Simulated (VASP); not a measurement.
# Gap, carriers and strain in Be2C, part 6 of 7

Aim: the gap of Be2C, the masses at its band edges and their response to strain. The start is a cell from a database of measured crystal structures.

VASP 6.6.1, plane waves and PAW; the level of theory is named at each step.

So far, least gap on mesh and path (eV): step 3 (bands on a dense mesh) 1.18; step 6 (bands on the mesh of the strain series) 1.18; step 8 (bands of the strained cell, strain hydrostatic -0.5 %) 1.18; step 10 (bands of the strained cell, strain hydrostatic 0.5 %) 1.17; step 12 (bands of the strained cell, strain along x -0.5 %) 1.10.

The database entry behind the starting cell differs from later determinations by our own check (0.1 to 0.3 % short, probably kX units), so it need not match the best structure at ambient conditions.

## (13) Strained cell, atoms relaxed, strain along x 0.5 %

Level of this step: LDA; plane waves and PAW (Be, C) (VASP).

Contents of INCAR:

```
SYSTEM = Be2C
PREC = Accurate
ENCUT = 520
EDIFF = 1E-06
NELM = 100
ISMEAR = 0
SIGMA = 0.02
LREAL = .FALSE.
ALGO = Normal
GGA = CA
NBANDS = 10
LORBIT = 11
LWAVE = .FALSE.
LCHARG = .FALSE.
KPAR = 4
IBRION = 2
NSW = 30
ISIF = 2
EDIFFG = -0.003
```

Contents of POSCAR:

```
Be2C
1.0
    0.0000000000      2.1650000000      2.1650000000
    2.1758250000      0.0000000000      2.1650000000
    2.1758250000      2.1650000000      0.0000000000
Be C
2 1
Direct
    0.2500000000      0.2500000000      0.2500000000
    0.7500000000      0.7500000000      0.7500000000
    0.0000000000      0.0000000000      0.0000000000
```

Contents of KPOINTS:

```
Automatic mesh
0
Gamma
12 12 12
0 0 0
```

The projector-augmented-wave data sets are Be and C (LDA family, release 64).

Command:

```
> mpirun -np 4 vasp_std
```

What it wrote:

```text
[... set-up lines as in an earlier step ...]
 entering main loop
       N       E                     dE             d eps       ncg     rms          rms(c)
DAV:   1    -0.103604433151E+00   -0.10360E+00   -0.40171E+03  3260   0.729E+02
DAV:   2    -0.199896948844E+02   -0.19886E+02   -0.18717E+02  4356   0.109E+02
DAV:   3    -0.205817270289E+02   -0.59203E+00   -0.59044E+00  4142   0.163E+01
DAV:   4    -0.205838934599E+02   -0.21664E-02   -0.21660E-02  3872   0.103E+00
[...]
DAV:   9    -0.194043304624E+02    0.25618E-03   -0.62296E-04  3744   0.152E-01    0.106E-01
DAV:  10    -0.194043281627E+02    0.22998E-05   -0.87527E-05  4172   0.652E-02    0.644E-03
DAV:  11    -0.194043274024E+02    0.76025E-06   -0.41602E-06  3714   0.122E-02
   1 F= -.19404327E+02 E0= -.19404327E+02  d E =-.194043E+02
[...]
reached required accuracy - stopping structural energy minimisation
```

Run time: 3.2 s. Hardware: 4 MPI ranks of Intel Xeon 6975P-C (Granite Rapids), shared host; peak memory 0.52 GiB; 10 s of CPU time.

Parts of OUTCAR (step 13):

```text
  Total       -1.3783734     -1.0293867     -1.0293867     -0.0000000      0.0000000     -0.0000000
  in kB     -108.2698962    -80.8573251    -80.8573251     -0.0000000      0.0000000     -0.0000000
  external PRESSURE =     -89.9948488 kB  Pullay stress =       0.0000000 kB

 POSITION                                       TOTAL-FORCE (eV/Angst)
 -----------------------------------------------------------------------------------
      1.08791      1.08250      1.08250        -0.000000      0.000000      0.000000
      3.26374      3.24750      3.24750         0.000000     -0.000000     -0.000000
      0.00000      0.00000      0.00000        -0.000000     -0.000000     -0.000000
 -----------------------------------------------------------------------------------
    total drift:                               -0.000000     -0.000000      0.000000

  FREE ENERGIE OF THE ION-ELECTRON SYSTEM (eV)
  ---------------------------------------------------
  free  energy   TOTEN  =       -19.4043274024 eV

  energy  without entropy=      -19.4043274024  energy(sigma->0) =      -19.40432740

[... 2 parts as in an earlier step ...]

[... 2 further parts left out ...]
[key lines of the parts left out:]
E-fermi :   7.5726
```

The forces vanish from the start, and no atom moves.

## (14) Bands of the strained cell, strain along x 0.5 %

Changes to INCAR since step 13:

```diff
@@ -10,3 +10,3 @@
 GGA = CA
-NBANDS = 10
+NBANDS = 17
 LORBIT = 11
@@ -15,5 +15,2 @@
 KPAR = 4
-IBRION = 2
-NSW = 30
 ISIF = 2
-EDIFFG = -0.003
```

POSCAR is that of step 13.

KPOINTS is that of step 13.

Contents of KPOINTS_OPT:

```
Line mode
16
Line-mode
Reciprocal
  0.00000000   0.00000000   0.00000000 GAMMA
  0.50000000   0.00000000   0.50000000 X

  0.50000000   0.00000000   0.50000000 X
  0.25248137  -0.24751863   0.50000000 Y

  0.25248137  -0.24751863   0.50000000 Y
  0.00000000  -0.37375931   0.37375931 S

  0.00000000  -0.37375931   0.37375931 S
  0.00000000   0.00000000   0.00000000 GAMMA

  0.00000000   0.00000000   0.00000000 GAMMA
  0.00000000   0.50000000   0.50000000 Z

  0.00000000   0.50000000   0.50000000 Z
  0.00000000   0.37375931   0.62624069 S1

  0.00000000   0.37375931   0.62624069 S1
  0.00000000   0.00000000   0.50000000 N

  0.00000000   0.00000000   0.50000000 N
  0.50000000   0.25000000   0.75000000 P

  0.50000000   0.25000000   0.75000000 P
  0.25248137   0.50000000   0.75248137 Y1

  0.25248137   0.50000000   0.75248137 Y1
  0.00000000   0.50000000   0.50000000 Z

  0.50000000   0.00000000   0.50000000 X
  0.50000000   0.25000000   0.75000000 P
```

Command:

```
> mpirun -np 4 vasp_std
```

What it wrote:

```text
[... set-up lines as in an earlier step ...]
 entering main loop
       N       E                     dE             d eps       ncg     rms          rms(c)
DAV:   1     0.343534991933E+00    0.34353E+00   -0.36632E+03  5550   0.427E+02
DAV:   2    -0.201209562439E+02   -0.20464E+02   -0.19503E+02  7516   0.921E+01
DAV:   3    -0.205831957790E+02   -0.46224E+00   -0.46059E+00  6336   0.100E+01
DAV:   4    -0.205838975222E+02   -0.70174E-03   -0.70170E-03  7228   0.475E-01
[...]
DAV:   9    -0.194043419473E+02    0.49687E-03   -0.77071E-04  6688   0.126E-01    0.126E-01
DAV:  10    -0.194043277723E+02    0.14175E-04   -0.10372E-04  6407   0.476E-02    0.508E-03
DAV:  11    -0.194043274230E+02    0.34929E-06   -0.15447E-06  5726   0.640E-03
   1 F= -.19404327E+02 E0= -.19404327E+02  d E =-.250381E-58
 Start KPOINTS_OPT (optional k-point list driver)
k-point batch [1-163\176]
       N       E                     dE             ncg
DAV:   1     0.436986125623E+04   -0.47167E+05     5558
DAV:   2     0.131367741235E+04   -0.30562E+04     7363
DAV:   3     0.125036869951E+04   -0.63309E+02     6453
DAV:   4     0.125029020139E+04   -0.78498E-01     7635
DAV:   5     0.125029011537E+04   -0.86025E-04     6878
DAV:   6     0.125029011523E+04   -0.14044E-06     6607
k-point batch [164-176\176]
       N       E                     dE             ncg
DAV:   1     0.521733185362E+05   -0.52372E+04      442
DAV:   2     0.519323573683E+05   -0.24096E+03      568
DAV:   3     0.519281303791E+05   -0.42270E+01      554
DAV:   4     0.519281258746E+05   -0.45045E-02      603
DAV:   5     0.519281258703E+05   -0.42532E-05      598
DAV:   6     0.519281258703E+05   -0.49768E-08      563
```

Elapsed: 8.2 s, on 4 MPI ranks; peak memory 0.7 GiB.

From OUTCAR (step 14):

```text
  Total       -1.3794355     -1.0304528     -1.0304528     -0.0000000      0.0000000     -0.0000000
  in kB     -108.3533210    -80.9410639    -80.9410639     -0.0000000      0.0000000     -0.0000000
  external PRESSURE =     -90.0784829 kB  Pullay stress =       0.0000000 kB

 POSITION                                       TOTAL-FORCE (eV/Angst)
 -----------------------------------------------------------------------------------
      1.08791      1.08250      1.08250         0.000000     -0.000000     -0.000000
      3.26374      3.24750      3.24750        -0.000000      0.000000      0.000000
      0.00000      0.00000      0.00000         0.000000      0.000000     -0.000000
 -----------------------------------------------------------------------------------
    total drift:                               -0.000000      0.000000     -0.000000

  FREE ENERGIE OF THE ION-ELECTRON SYSTEM (eV)
  ---------------------------------------------------
  free  energy   TOTEN  =       -19.4043274230 eV

  energy  without entropy=      -19.4043274230  energy(sigma->0) =      -19.40432742

[... 2 parts as in an earlier step ...]

[... 1 further part left out ...]
[key lines of the parts left out:]
E-fermi :   7.7119
```

Within 0.02 Å the cell has space group Fm-3m; at a tight tolerance a small distortion makes it I4/mmm.

The electronic bands at the labelled points (eV, zero at the valence-band top; v1 is the highest filled band, c1 the lowest empty one):

```
          point     v3     v2     v1    c1    c2     c3     c4
              Γ  -0.04   0.00   0.00  3.98  3.98   4.05   6.79
0.47 of the way  -2.94  -2.91  -2.78  4.47  4.72   7.87   8.01
              X  -6.67  -4.76  -4.74  1.14  5.72  12.94  13.11
0.47 of the way  -6.48  -5.49  -5.09  2.68  6.61  11.37  13.21
              Y  -6.26  -5.88  -5.84  5.66  8.12   9.37   9.59
0.53 of the way  -6.68  -6.17  -4.62  4.31  8.49   9.50  11.09
              S  -6.84  -6.25  -3.95  3.36  8.36  11.38  11.38
0.47 of the way  -5.35  -3.86  -1.25  5.77  6.37   7.79   8.35
              Γ  -0.04   0.00   0.00  3.98  3.98   4.05   6.79
0.53 of the way  -3.45  -3.30  -3.30  3.72  4.98   8.67   8.67
              Z  -6.73  -4.70  -4.70  1.21  5.81  13.01  13.01
0.47 of the way  -6.63  -5.44  -4.53  1.98  6.32  12.57  12.59
             S1  -6.84  -6.25  -3.95  3.36  8.36  11.38  11.38
0.47 of the way  -8.10  -4.08  -2.90  4.43  7.41   8.82  10.45
              N  -8.67  -1.88  -1.82  4.87  4.93   7.05   9.67
0.47 of the way  -8.08  -3.88  -3.24  5.03  6.33   9.41  10.49
              P  -6.27  -5.84  -5.84  5.60  7.96   9.38   9.38
0.53 of the way  -6.82  -6.21  -4.04  3.27  8.18  11.25  11.58
             Y1  -6.26  -5.88  -5.84  5.66  8.12   9.37   9.59
0.53 of the way  -6.53  -5.48  -5.04  2.81  6.73  11.22  13.16
              Z  -6.73  -4.70  -4.70  1.21  5.81  13.01  13.01
      jump to X  -6.67  -4.76  -4.74  1.14  5.72  12.94  13.11
0.53 of the way  -6.42  -5.67  -5.15  3.09  6.87  10.71  12.64
              P  -6.27  -5.84  -5.84  5.60  7.96   9.38   9.38
```

Of the projections kept (Be, C), the largest for each band there; the rest of the weight can lie on other orbitals:

```
point       v3       v2       v1       c1       c2       c3       c4
    Γ   C 0.88   C 0.89   C 0.89  Be 1.00  Be 1.00  Be 1.00   C 0.75
    X  Be 0.63  Be 0.58  Be 0.58  Be 0.52  Be 1.00   C 0.59   C 0.59
    Y  Be 0.68  Be 0.61  Be 0.61   C 0.95  Be 0.68  Be 0.94  Be 0.94
    S  Be 0.67  Be 0.62  Be 0.55  Be 0.59  Be 0.86  Be 0.50   C 0.56
    Γ   C 0.88   C 0.89   C 0.89  Be 1.00  Be 1.00  Be 1.00   C 0.75
    Z  Be 0.63  Be 0.58  Be 0.58  Be 0.51  Be 1.00   C 0.58   C 0.58
```

The electronic bands as a text plot (rows in eV, shown from -8.0 to 6.5 only; labels by their first letter):

```
    6.2 |  +     +         ++          +    +   +           + +
    5.6 |     +++   +     +++    +  +++      + +  ++     +   +
    5.0 | + ++       +   +  ++    ++         +++++  +   +       +
    4.4 |++++      +    +    ++ +++        ++        +    +
    3.8 |+            +        +   +      +            +       +
    3.2 |    +         +                 +            +
    2.6 |         +                 +                      +
    2.0 |     +                      +  +                     +
    1.4 |      +++                    ++                    ++
    0.7 |
    0.1 |*                   ***
   -0.5 |**                 * * *
   -1.1 | *                * **  *
   -1.7 |  *              *  *   *            *
   -2.3 |  *             *  *     *         ** *
   -2.9 |   *               *              *    *
   -3.5 |    *          *  *       *      * *   **
   -4.1 |    **       **  *         *    *       *    *
   -4.7 |      ***         *        *****  *      *  * *   ****
   -5.3 |     *   ** *   *                        * *   * **  **
   -5.9 |          ***  * *          *  * *        *** ****    **
   -6.5 |      *********              ****         **************
   -7.1 |              ***                *       *   *
   -7.7 |                                  *     *
         Γ      X   Y  S       Γ       Z S    N    P     Y  Z|X P
```

## (15) Deformation of the gap

This step: gap under strain, LDA; plane waves and PAW (VASP 6.6.1).

The slopes are differences of the gaps above.

This step runs nothing: it gathers the runs above.

Linear strain along the axis, or along all three; slopes differ where strain splits an edge or moves it to another point. Gap under strain:

```
     strain  gap at -0.5 % (eV)  gap unstrained (eV)  gap at +0.5 % (eV)  slope under compression (eV per unit strain)  slope under tension (eV per unit strain)
hydrostatic               1.184                1.176               1.169                                         -1.52                                     -1.52
    along x               1.104                1.176               1.137                                         14.42                                      -7.9
```

## (16) Orbitals for bands with HSE06

This step: PBE; plane waves and PAW (Be, C) (VASP 6.6.1).

The hybrid starts from PBE orbitals, which saves many expensive cycles.

Contents of INCAR:

```
SYSTEM = Be2C
PREC = Accurate
ENCUT = 520
EDIFF = 1E-05
NELM = 100
ISMEAR = 0
SIGMA = 0.02
LREAL = .FALSE.
ALGO = Normal
GGA = PE
NBANDS = 10
LORBIT = 11
LWAVE = .TRUE.
LCHARG = .FALSE.
KPAR = 4
```

Contents of POSCAR:

```
Be2C
1.0
    0.0000000000      2.1650000000      2.1650000000
    2.1650000000      0.0000000000      2.1650000000
    2.1650000000      2.1650000000      0.0000000000
Be C
2 1
Direct
    0.2500000000      0.2500000000      0.2500000000
    0.7500000000      0.7500000000      0.7500000000
    0.0000000000      0.0000000000      0.0000000000
```

Contents of KPOINTS:

```
Automatic mesh
0
Gamma
6 6 6
0 0 0
```

Command:

```
> mpirun -np 4 vasp_std
```

What it wrote:

```text
[banner, memory and clock lines left out]
running    4 mpi-ranks, on    1 nodes
 distrk:  each k-point on    1 cores,    4 groups
 distr:  one band on    1 cores,    1 groups

 POSCAR found type information on POSCAR BeC
 POSCAR found :  2 types and       3 ions
|                                                                             |
|               ----> ADVICE to this user running VASP <----                  |
|                                                                             |
|     You enforced a specific xc type in the INCAR file but a different       |
|     [... a line on the potential file left out ...]
|     I HOPE YOU KNOW WHAT YOU ARE DOING!                                     |
|                                                                             |

 LDA part: xc-table for (Slater+PW92), standard interpolation
 POSCAR, INCAR and KPOINTS ok, starting setup
 FFT: planning ... GRIDC
 FFT: planning ... GRID_SOFT
 FFT: planning ... GRID
 WAVECAR not read
 entering main loop
       N       E                     dE             d eps       ncg     rms          rms(c)
DAV:   1    -0.351989032816E+00   -0.35199E+00   -0.43402E+03   320   0.752E+02
DAV:   2    -0.180478210219E+02   -0.17696E+02   -0.16785E+02   438   0.105E+02
DAV:   3    -0.185728067523E+02   -0.52499E+00   -0.52328E+00   418   0.156E+01
DAV:   4    -0.185745575699E+02   -0.17508E-02   -0.17501E-02   372   0.944E-01
DAV:   5    -0.185745616004E+02   -0.40306E-05   -0.40305E-05   396   0.428E-02    0.550E+00
DAV:   6    -0.174800887574E+02    0.10945E+01   -0.32780E+00   328   0.937E+00    0.220E+00
DAV:   7    -0.174265199288E+02    0.53569E-01   -0.19808E-01   404   0.304E+00    0.131E+00
DAV:   8    -0.174168206344E+02    0.96993E-02   -0.11666E-02   328   0.109E+00    0.234E-01
DAV:   9    -0.174165705350E+02    0.25010E-03   -0.47459E-04   364   0.132E-01    0.124E-01
DAV:  10    -0.174165901997E+02   -0.19665E-04   -0.17781E-04   350   0.894E-02    0.113E-02
DAV:  11    -0.174165905603E+02   -0.36062E-06   -0.19920E-05   330   0.254E-02
   1 F= -.17416591E+02 E0= -.17416591E+02  d E =-.585506E-27
 writing wavefunctions
```

Wall time 1.6 s (4 MPI ranks); peak memory 0.46 GiB; 4.2 s of CPU time.

From OUTCAR (step 16):

```text
   k-points           NKPTS =     16   k-points in BZ     NKDIM =     16   number of bands    NBANDS=     10

   NELECT =       8.0000    total number of electrons

 E-fermi :   7.8757

 k-point     1 :       0.0000    0.0000    0.0000
  band No.  band energies     occupation
      1      -7.2980      2.00000
      2       7.7288      2.00000
      3       7.7288      2.00000
      4       7.7288      2.00000
      5      11.8553      0.00000
      6      11.8553      0.00000
      7      11.8553      0.00000
      8      14.4662      0.00000
      9      20.8801      0.00000
    ...

  Total       -0.0864408     -0.0864408     -0.0864408      0.0000000      0.0000000     -0.0000000
  in kB       -6.8237871     -6.8237871     -6.8237871      0.0000000      0.0000000     -0.0000000
  external PRESSURE =      -6.8237871 kB  Pullay stress =       0.0000000 kB

 POSITION                                       TOTAL-FORCE (eV/Angst)
 -----------------------------------------------------------------------------------
      1.08250      1.08250      1.08250        -0.000000     -0.000000     -0.000000
      3.24750      3.24750      3.24750         0.000000      0.000000     -0.000000
      0.00000      0.00000      0.00000         0.000000      0.000000      0.000000
 -----------------------------------------------------------------------------------
    total drift:                               -0.000000     -0.000000      0.000000

  FREE ENERGIE OF THE ION-ELECTRON SYSTEM (eV)
  ---------------------------------------------------
  free  energy   TOTEN  =       -17.4165905603 eV

  energy  without entropy=      -17.4165905603  energy(sigma->0) =      -17.41659056

[... 6 parts as in an earlier step ...]

[... 10 further parts left out ...]
```

The PAW data sets were made with LDA, a small mismatch for this functional.

A gap read on the k-mesh alone can miss the band edges.

Numbers from this step:

```
bands                          : 10
irreducible k-points           : 16
symmetry operations            : 48
free energy (TOTEN)            : -17.42 eV
Fermi energy                   : 7.876 eV
pressure                       : -0.6824 GPa
gap on the k-mesh              : 1.153 eV
least direct gap on the k-mesh : 4.127 eV
```

At this level the gap is 1.15 eV on the k-mesh of the self-consistent run, which can miss the band edges.

(Continued in part 7 of 7.)

[Lines on the potential files, build, host, timing and source positions are cut from VASP's logs without a mark.]

[Logs are printed without paths, hosts, clocks, repeated set-up lines and the standing remarks that a program may print on its own settings, such as how far it seeks lower states.]

[Hosts, paths, dates, database ids (printed as entryN), source tags and the programs' standing remarks are cut or masked in the printed files.]

[In band tables of VASP the shares of atoms and orbitals are scaled to a sum of 1 inside the atoms' spheres.]
